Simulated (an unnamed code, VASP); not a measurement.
## Cross-check of Sn between VASP and the unnamed code

One calculation is typed for both programs; each brings its own data sets. How far apart do they land? The structure shown is the end of the unnamed-code relaxation below.

Method: plane waves, with VASP 6.6.1 beside it; r2SCAN, in the unnamed code.

## 1. Starting point

The structure is tetragonal, space group I4_1/amd (No. 141). The conventional cell has a = 4.830 Å, b = 4.830 Å, c = 6.320 Å, α = 90.00°, β = 90.00°, γ = 90.00°. Nearest to Sn lie 4 Sn at 2.88 to 2.89 Å. That group holds within 0.01 Å; judged at 0.001 Å it is C2/m (No. 12).

## 2. The unnamed code: relaxation, r2SCAN

The unnamed code runs on its PAW soft_1 files.

This run makes the geometry at which the two programs are then compared.

Input file input.yaml:

```yaml
crystal:
  lattice:
    - [0.0, 3.4152912358, 3.1916489977]
    - [3.4152912358, 0.0, 3.1916489977]
    - [3.4152912358, 3.4152912358, 0.0]
  atoms:
    - { symbol: Sn, position: [0.4999480074, 0.4999480074, 0.4999179362] }
    - { symbol: Sn, position: [0.7500519926, 0.7500519926, 0.7500820638] }
  conventional_axes: [[-1, 1, 1], [1, -1, 1], [1, 1, -1]]
kpoints:
  mp_grid: { grid: [12, 12, 12], shift: [0.5, 0.5, 0.5] }
hamiltonian:
  xc: r2scan
  pseudopotentials: { kind: paw, paw: { folder: soft_1 } }
scf:
  occupations: { method: gaussian, width: 0.015 }
output:
  forces: true
  stress: true
  eigenvalues: true
relax:
  adjacent_minimum: "off"
  f_tol: 0.001
  max_steps: 60
  cell: { stress_tol: 0.01, fix: [a, b, angles] }
```

The run is started by

```
$ dft run input.yaml --threads 4 --pin off --max-ram 10240MiB --backend cpu --events-out ev --progress --plain --runs-dir out
```

Numbers of over 12 decimals in the logs are rounded to 6 here.

The program printed:

```text
Engine: dft, aarch64-unknown-linux-gnu
Pseudopotentials: kind: paw
Pseudopotential: Sn, paw, valence charge 14, recommended cutoff 500 eV (meta_gga), soft_1/Sn.paw
Functional definition: r2SCAN
  parameter k0 = 0.174
  parameter k1 = 0.065
  parameter a1 = 4.9479
  exchange = r2scan_x(k0 = k0, k1 = k1, a1 = a1)
  correlation = r2scan_c
Crystal: 2 atoms, lattice volume = 74.456 Å³
Basis set: ecut = 500 eV, 1915 PW (Γ), exchange–correlation on 144×144×144 points (64 copies of the dense FFT grid, shifted against one another)
Bands: 18, of which v1, the nominal top of the filled ones, is band 14 counted from 1 (13 counted from 0)
Symmetry: 4 space group operations
Space group: C2/m (ITA 12), of the structure as read, at distance tolerance 4.2e-5 Å
k-points: 468 of 1728
Non-local potential: Sn, projectors of the file, l = 0: 2, l = 1: 2, l = 2: 2, l = 3: 1
PAW form: soft (Blöchl's): semilocal exchange-correlation on the pseudo side does not see the compensation charge
PAW frozen core: Sn, regenerated for the run's functional (the file was generated under x = pbe(κ = 0.804, μ = 0.219515), c = pbe(β = 0.066725))
PAW one-centre angular grid: Sn, 590 points (default); XC on 160 Gauss nodes
Initial density: superposition of atomic densities (chi_scale 0.1, normalization cell)
Initial wavefunctions: pseudopotential atomic-orbital guess
Functional: x = r2scan, c = r2scan; τ floored in thin density (d = 2e-4 eV/Å³)
iter 1 solved again at ethr=1.05e-3 eV; its pass at ethr=3.10e-3 eV (dr2=2.94e-1 eV) is discarded
SCF iter   1: F=—  HF=-12077.293590 eV  |F-HF|=—  |Δ(HF+E_count)|=         —  Δρ=1.99e-2  dr2=2.96e-1  dr2_τ=3.03e-3  ethr=1.05e-3  ⟨swp⟩=1.0  Hψ=58335  notcnv=0
preconditioner: auto → none  [insulator: Δε(μ)=0.086 eV  Ē_g=20.594 eV  σ=0.015 eV  W_gap=1.00  n_scr=14 (ndim 8)  ℏωp=22.8 eV  f_vac=0.018  D(μ)=0.00/eV (n_scr^D=0)  ε∞_Penn≈2.2]
SCF iter   2: F=—  HF=-12077.348788 eV  |F-HF|=—  |Δ(HF+E_count)|=   5.52e-2  Δρ=1.04e-2  dr2=6.88e-2  dr2_τ=7.18e-4  ethr=1.05e-3  ⟨swp⟩=2.0  Hψ=10295  notcnv=0
SCF iter   3: F=—  HF=-12077.364842 eV  |F-HF|=—  |Δ(HF+E_count)|=   1.61e-2  Δρ=7.15e-4  dr2=1.29e-4  dr2_τ=1.24e-5  ethr=2.46e-4  ⟨swp⟩=3.0  Hψ=16847  notcnv=0
SCF iter   4: F=—  HF=-12077.364978 eV  |F-HF|=—  |Δ(HF+E_count)|=   1.36e-4  Δρ=1.19e-4  dr2=5.69e-6  dr2_τ=9.63e-8  ethr=4.61e-7  ⟨swp⟩=3.0  Hψ=15205  notcnv=0
SCF iter   5: F=—  HF=-12077.364983 eV  |F-HF|=—  |Δ(HF+E_count)|=   4.94e-6  Δρ=3.87e-5  dr2=1.14e-6  dr2_τ=2.85e-8  ethr=2.03e-8  ⟨swp⟩=2.0  Hψ=14978  notcnv=0
SCF iter   6: F=-12077.364982 eV  HF=-12077.364982 eV  |F-HF|=3.94e-9  |Δ(HF+E_count)|=   5.63e-7  Δρ=3.61e-6  dr2=6.58e-9  dr2_τ=1.70e-10  ethr=3.57e-10  ⟨swp⟩=5.7  Hψ=48925  notcnv=0
SCF 1 converged in 6 iterations: F = -12077.364982 eV  dr2 = 6.58e-9
  greatest PAW one-centre occupation: 0.990 electrons in one spin orbital (limit 2), on the Sn atom at site 1 (counted from 0), in its partial waves of l = 2
relax step   1: F+E_penalty+E_count = -12077.36498223 eV  Δ(F+E_penalty+E_count) = +0.000e0 eV  max|allowed force component| = 4.355e-3 eV/Å  Δτ_max = 0.0000 Å  P = -1.905 GPa  Ω = 74.456 Å³  fix = [a, b, alpha, beta, gamma]  reactions: a -2.596, b -2.596 GPa; alpha +0.034, beta +0.034, gamma +0.036 GPa/rad  (6 SCF iters, dr2 threshold 1.00e-7 eV, accepted)
[...]
relax step   2: F+E_penalty+E_count = -12077.36622417 eV  Δ(F+E_penalty+E_count) = -1.242e-3 eV  max|allowed force component| = 4.879e-3 eV/Å  Δτ_max = 0.0010 Å  P = -1.575 GPa  Ω = 73.724 Å³  energy of the carried Pulay correction = +1.424e-5 eV  fix = [a, b, alpha, beta, gamma]  reactions: a -2.356, b -2.356 GPa; alpha +0.059, beta +0.059, gamma +0.048 GPa/rad  (4 SCF iters, dr2 threshold 2.00e-7 eV, accepted)
[...]
relax step   3: F+E_penalty+E_count = -12077.36622297 eV  Δ(F+E_penalty+E_count) = +1.204e-6 eV  max|allowed force component| = 6.361e-3 eV/Å  Δτ_max = 0.0012 Å  P = -1.565 GPa  Ω = 73.700 Å³  energy of the carried Pulay correction = +1.471e-5 eV  fix = [a, b, alpha, beta, gamma]  (6 SCF iters, dr2 threshold 1.49e-9 eV, rejected (line search))
[...]
relax step   4: F+E_penalty+E_count = -12077.36622865 eV  Δ(F+E_penalty+E_count) = -4.480e-6 eV  max|allowed force component| = 2.848e-4 eV/Å  Δτ_max = 0.0005 Å  P = -1.570 GPa  Ω = 73.712 Å³  energy of the carried Pulay correction = +1.447e-5 eV  fix = [a, b, alpha, beta, gamma]  reactions: a -2.352, b -2.352 GPa; alpha +0.049, beta +0.049, gamma +0.046 GPa/rad  (7 SCF iters, accepted)
[...]
relax step   5: F+E_penalty+E_count = -12077.36621411 eV  Δ(F+E_penalty+E_count) = +1.454e-5 eV  max|allowed force component| = 2.848e-4 eV/Å  Δτ_max = 0.0000 Å  P = -1.570 GPa  Ω = 73.712 Å³  fix = [a, b, alpha, beta, gamma]  reactions: a -2.352, b -2.352 GPa; alpha +0.049, beta +0.049, gamma +0.046 GPa/rad  stress off target by 5.01e-3 GPa on what of the cell is left free  SCF on the basis re-selected at this cell (its energy is not comparable with the rows above)  (6 SCF iters)
basis re-selected at this cell: Δ(F+E_penalty+E_count) = +1.454e-5 eV, ΔP = +0.000 GPa vs the last step (what re-selecting the basis moved, of the pressure what is left beyond the Pulay correction that the steps carried, after the strain that the cell walked since its last selection, with what the two solves' SCF thresholds leave and, on support functions, any second-order correction that the steps lacked; it is no m [...]
SCF converged after 6 iterations
Free energy (F): -12077.366214 eV
Harris-Foulkes:  -12077.366214 eV  (|F-HF|=1.82e-12)
Internal energy: -12077.366211 eV  (E = F + TS)
E sigma→0 (E₀):  -12077.366212 eV
Entropy (-TS):   -0.000003 eV (-0.002 meV/atom)
Fermi energy:    6.920562 eV
--- Per-component energies (eV) ---
  E_band       = -287.611785
  E_kinetic    = 332.968490
  E_local      = -2706.895742  (includes V_loc(G=0)·N_el)
  E_nonlocal   = 288.920406
  E_hartree    = 1311.660900
  E_xc         = -228.718754
  E_vxc        = -167.867410  (∫ρ·V_xc dr)
  E_paw        = -8790.444800  (= ΣΔE_a)
  E_vpaw       = -669.140272  (= ΣTr[D̂ρ^β])
  E_aug_tail   = 0.000194  (compensation charges beyond the density's cutoff)
  E_vtau       = 11.080765  (kinetic-family band-sum trace: ∫τ·v_τ [+ j·A + Jᵃ·Aᵃ] dr)
  E_ewald      = -2286.327547
  E_core_change = 1.470642  (= ΣΔE_core)
  E_smearing   = -0.000003  (= −TS)
  E_closure    = -0.000000  (closes the sum)
  Σ components = -12077.366214   (vs F -12077.366214, Δ=0.00e0)
--- Forces (eV/Å), atoms counted from 1 ---
  atom   1  Sn     0.00028480     0.00028480     0.00009183
  atom   2  Sn    -0.00028480    -0.00028480    -0.00009183
  max |Σ_I F_I| component: 1.36e-20 eV/Å
--- Stress (GPa, compression-positive) ---
       -2.352110      -0.045850      -0.049132
       -0.045850      -2.352110      -0.049132
       -0.049132      -0.049132      -0.005008
  P = ⅓ Tr σ = -1.5697 GPa (-15.697 kbar)
--- Band table (eV; the first three rows and the last of 468) ---
  k-point 0: bands = [... 10 lower, -3.7160, 5.6629, 6.6891, 6.8443, 7.2349, 8.9239, 9.2806, 9.3024]
  k-point 1: bands = [... 10 lower, -3.6315, 4.8176, 6.6055, 6.7546, 7.4143, 9.3727, 9.3803, 9.5474]
  k-point 2: bands = [... 10 lower, -3.4191, 3.6828, 6.3243, 6.3646, 7.4852, 9.6743, 9.8491, 10.3960]
  k-point 467: bands = [... 10 lower, -2.1140, 0.5701, 4.9709, 5.8178, 7.4221, 10.0873, 10.5321, 13.0743]
--- Relaxed structure (4 steps of the walk, 3 accepted, 1 SCFs on fresh bases) ---
  F+E_penalty+E_count = -12077.36621411 eV   max|allowed force component| = 2.848e-4 eV/Å   (the final SCF, on the basis selected at the relaxed cell)
  cell:  # Å, volume = 73.7122 Å³
    - [0, 3.4152912358, 3.159759]
    - [3.4152912358, 0, 3.159759]
    - [3.4152912358, 3.4152912358, 0]
  atoms:
    - { symbol: Sn, position: [0.499925, 0.499925, 0.499832] }
    - { symbol: Sn, position: [0.750075, 0.750075, 0.750168] }
```

Run time: 3.2 min. Hardware: 4 threads of Arm Neoverse N1, shared host; peak memory 1.1 GiB.

[end of part 1 of 3]

[Lines on the potential files, build, host, timing and source positions are cut from VASP's logs without a mark.]

[Logs are printed without paths, hosts, clocks, repeated set-up lines and the standing remarks that a program may print on its own settings, such as how far it seeks lower states.]

[Hosts, paths, dates, database ids (printed as entryN), source tags and the programs' standing remarks are cut or masked in the printed files.]

[VASP runs that did not converge can be left out without a line of their own.]
